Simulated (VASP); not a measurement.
# CuI (Marshite): optical spectrum, part 4 of 4

What does the band structure of CuI (Marshite) give for its optical response? The cell is of the zinc-blende type, one of the forms listed for this formula. The start is a cell from a database of measured crystal structures.

VASP 6.6.1, plane waves and PAW; the level of theory is named at each step.

So far, gap on the k-mesh (eV): step 2 (ground state, PBE) 1.14; step 3 (spectrum, PBE) 1.14; step 5 (spectrum at r2SCAN) 1.61; step 6 (spectrum at LDA) 0.986. Also mean electronic dielectric tensor with local fields: step 4 (static response with local fields) 6.39.

The database entry behind the starting cell differs from later determinations by our own check (about 0.15 % long (mineral sample)), so it need not match the best structure at ambient conditions.

## Step 7: Spectrum at PBE+SOC

This step: PBE, spin-orbit coupling; plane waves and PAW (I, Cu) (VASP 6.6.1).

The spectrum is made again with PBE and spin-orbit coupling, on a coarser mesh.

The input, INCAR:

```
SYSTEM = CuI
PREC = Accurate
ENCUT = 400
EDIFF = 1E-07
NELM = 100
ISMEAR = 0
SIGMA = 0.05
LREAL = .FALSE.
ALGO = Normal
GGA = PE
LNONCOLLINEAR = .TRUE.
MAGMOM = 0 0 0 0 0 0
NBANDS = 72
GGA_COMPAT = .FALSE.
LASPH = .TRUE.
LSORBIT = .TRUE.
LMAXMIX = 4
LWAVE = .FALSE.
LCHARG = .FALSE.
KPAR = 4
LOPTICS = .TRUE.
NEDOS = 2000
CSHIFT = 0.2
```

The input, POSCAR:

```
CuI
1.0
    0.0000000000      3.0315000000      3.0315000000
    3.0315000000      0.0000000000      3.0315000000
    3.0315000000      3.0315000000      0.0000000000
I Cu
1 1
Direct
    0.0000000000      0.0000000000      0.0000000000
    0.7500000000      0.7500000000      0.7500000000
```

The input, KPOINTS:

```
Automatic mesh
0
Gamma
8 8 8
0 0 0
```

PAW data sets: I and Cu (PBE family, release 64).

Started as:

```bash
$ mpirun -np 4 vasp_ncl
```

Log:

```text
[... set-up lines as in an earlier step ...]
 entering main loop
       N       E                     dE             d eps       ncg     rms          rms(c)
DAV:   1     0.133576748467E+03    0.13358E+03   -0.45718E+03  7384   0.434E+02
DAV:   2     0.204115591604E+02   -0.11317E+03   -0.95224E+02  6664   0.144E+02
DAV:   3    -0.488301390823E+01   -0.25295E+02   -0.22456E+02  7168   0.548E+01
DAV:   4    -0.587477312776E+01   -0.99176E+00   -0.98687E+00  7736   0.125E+01
DAV:   5    -0.591048447231E+01   -0.35711E-01   -0.35698E-01  8800   0.242E+00    0.641E+00
DAV:   6    -0.584469496169E+01    0.65790E-01   -0.97904E-01  8544   0.192E+01    0.387E+00
DAV:   7    -0.569458522391E+01    0.15011E+00   -0.27342E-01  8608   0.120E+01    0.228E+00
DAV:   8    -0.569379790090E+01    0.78732E-03   -0.13614E-02  8784   0.582E-01    0.368E-01
DAV:   9    -0.569249569918E+01    0.13022E-02   -0.18817E-03  9128   0.799E-01    0.170E-01
DAV:  10    -0.569255291808E+01   -0.57219E-04   -0.16956E-04  7544   0.474E-02    0.118E-01
DAV:  11    -0.569261020236E+01   -0.57284E-04   -0.10951E-04  8024   0.117E-01    0.193E-02
DAV:  12    -0.569260980841E+01    0.39395E-06   -0.61000E-06  9376   0.183E-02    0.435E-03
DAV:  13    -0.569261204000E+01   -0.22316E-05   -0.23370E-06  7176   0.622E-03    0.615E-03
DAV:  14    -0.569261237880E+01   -0.33880E-06   -0.13014E-07  8624   0.412E-03    0.405E-03
DAV:  15    -0.569261257687E+01   -0.19807E-06   -0.40950E-08  6720   0.180E-03    0.121E-03
DAV:  16    -0.569261257613E+01    0.73805E-09   -0.19253E-08  7144   0.299E-03
   1 F= -.56926126E+01 E0= -.56926126E+01  d E =-.966009E-11  mag=    -0.0000     0.0000    -0.0000
 optical routines
 imaginary and real dielectric function
 recalculating local potential from charge density
 direction            1
 direction            2
 direction            3
```

Wall time 45 s (4 MPI ranks of Intel Xeon 6975P-C (Granite Rapids), shared host); peak memory 1.8 GiB; 2.9 min of CPU time.

OUTCAR, selected parts (step 7):

```text
   k-points           NKPTS =     43   k-points in BZ     NKDIM =     43   number of bands    NBANDS=     72

   NELECT =      18.0000    total number of electrons

 E-fermi :   4.7912

 k-point     1 :       0.0000    0.0000    0.0000
  band No.  band energies     occupation
    ...
     14       4.1769      1.00000
     15       4.5896      1.00000
     16       4.5896      1.00000
     17       4.5896      1.00000
     18       4.5896      1.00000
     19       5.5729      0.00000
     20       5.5729      0.00000
     21       9.2560      0.00000
     22       9.2560      0.00000
     23       9.3215      0.00000
    ...

  Total        0.0785449      0.0785449      0.0785449      0.0000000      0.0000000      0.0000000
  in kB        2.2585295      2.2585295      2.2585295      0.0000000      0.0000000      0.0000000
  external PRESSURE =       2.2585295 kB  Pullay stress =       0.0000000 kB

 POSITION                                       TOTAL-FORCE (eV/Angst)
 -----------------------------------------------------------------------------------
      0.00000      0.00000      0.00000        -0.000000     -0.000000     -0.000000
      4.54725      4.54725      4.54725         0.000000      0.000000      0.000000
 -----------------------------------------------------------------------------------
    total drift:                               -0.000001     -0.000001     -0.000001

  FREE ENERGIE OF THE ION-ELECTRON SYSTEM (eV)
  ---------------------------------------------------
  free  energy   TOTEN  =        -5.6926125761 eV

  energy  without entropy=       -5.6926125761  energy(sigma->0) =       -5.69261258

 plasma frequency squared (from intraband transitions) (eV^2)
  --------------------------------------------------------------------------------------
       0.000       0.000      -0.000
       0.000       0.000       0.000
      -0.000       0.000       0.000

 Spin-Orbit-Coupling matrix elements
 Ion:    1  E_soc:     -0.2536452
 Ion:    2  E_soc:     -0.0100198

[... 6 parts as in an earlier step ...]

[... 9 further parts left out ...]
```

LASPH is switched on together with spin-orbit coupling, so the change from the scalar run holds both.

This step gave:

```
free energy (TOTEN)            : -5.693 eV
Fermi energy                   : 4.791 eV
pressure                       : 0.2259 GPa
gap on the k-mesh              : 0.9833 eV
least direct gap on the k-mesh : 0.9833 eV
```

On-site spin-orbit energy by atom:

```tsv
atom	on-site spin-orbit energy (eV)
I1	-0.254
Cu2	-0.010
```

The imaginary dielectric function, xx has structure finer than the step of the table below, so its rows give means over 1 eV, whole bins alone (the curve runs from 0 to 25.0 eV). Peaks (eV: height): 4.3: 7.43, 6.7: 8.73.

Absorption under the direct gap is the tail of the CSHIFT broadening, and fine structure depends on the mesh. Imaginary dielectric function, xx against photon energy; means over each step:

```tsv
photon energy (eV)	imaginary dielectric function, xx
1	0.699
2	1.62
3	3.41
4	5.26
5	5.87
6	7.53
7	7.51
8	4.18
9	3.66
10	2.54
11	1.51
12	1.17
13	1.10
14	0.854
15	0.766
16	0.656
17	0.560
18	0.466
19	0.400
20	0.326
21	0.292
22	0.239
23	0.222
24	0.179
```

The real dielectric function, xx by photon energy:

photon energy (eV), real dielectric function, xx and a bar from the least value:
```
      0.0       7.01 ###########################
      0.5       7.19 ###########################
      1.0       7.09 ###########################
      1.5       7.42 ############################
      2.0       7.33 ############################
      2.5       8.14 ##############################
      3.0       7.33 ############################
      3.5       6.88 ##########################
      4.0       8.11 ##############################
      4.5       5.03 #####################
      5.0       3.81 #################
      5.5       5.24 #####################
      6.0       3.79 #################
      6.5       2.01 ###########
      7.0      -0.83 ###
      7.5      -1.77 
      8.0      -1.51 #
      8.5      -0.72 ###
      9.0      -0.96 ##
      9.5      -1.40 #
     10.0      -1.76 
     10.5      -1.38 #
     11.0      -0.94 ##
     11.5      -0.81 ###
     12.0      -0.53 ####
     12.5      -0.41 ####
     13.0      -0.36 ####
     13.5      -0.37 ####
     14.0      -0.26 #####
     14.5      -0.11 #####
     15.0      -0.14 #####
     15.5      -0.05 #####
     16.0      -0.04 #####
     16.5       0.00 #####
     17.0       0.10 ######
     17.5       0.06 ######
     18.0       0.12 ######
     18.5       0.16 ######
     19.0       0.20 ######
     19.5       0.22 ######
     20.0       0.25 ######
     20.5       0.31 ######
     21.0       0.31 ######
     21.5       0.34 ######
     22.0       0.37 ######
     22.5       0.41 #######
     23.0       0.42 #######
     23.5       0.43 #######
     24.0       0.44 #######
     24.5       0.49 #######
```

## Step 8: Results

```yaml
pbe_independent_particles: eps xx at zero frequency 6.69, centre of weight of eps2 xx, over the range kept, at 7.65 eV, mesh 10×10×10
r2scan_independent_particles: eps xx at zero frequency 5.78, centre of weight of eps2 xx, over the range kept, at 8.27 eV, mesh 10×10×10
lda_independent_particles: eps xx at zero frequency 7.11, centre of weight of eps2 xx, over the range kept, at 7.49 eV, mesh 10×10×10 (not shown to be converged at so small a direct gap)
pbe_with_spin_orbit_coupling_independent_particles: eps xx at zero frequency 7.01, centre of weight of eps2 xx, over the range kept, at 7.58 eV, mesh 8×8×8 (not shown to be converged at so small a direct gap)
pbe_with_local_fields: eps 6.39, 6.39, 6.39
```

What this shows: Local fields, and the bands above those summed, take the mean static value from 6.69 to 6.39. Excitons and quasiparticle shifts are absent, so the onset can't be set against measurement and its shape can differ.

[Lines on the potential files, build, host, timing and source positions are cut from VASP's logs without a mark.]

[Logs are printed without paths, hosts, clocks, repeated set-up lines and the standing remarks that a program may print on its own settings, such as how far it seeks lower states.]

[Hosts, paths, dates, database ids (printed as entryN), source tags and the programs' standing remarks are cut or masked in the printed files.]
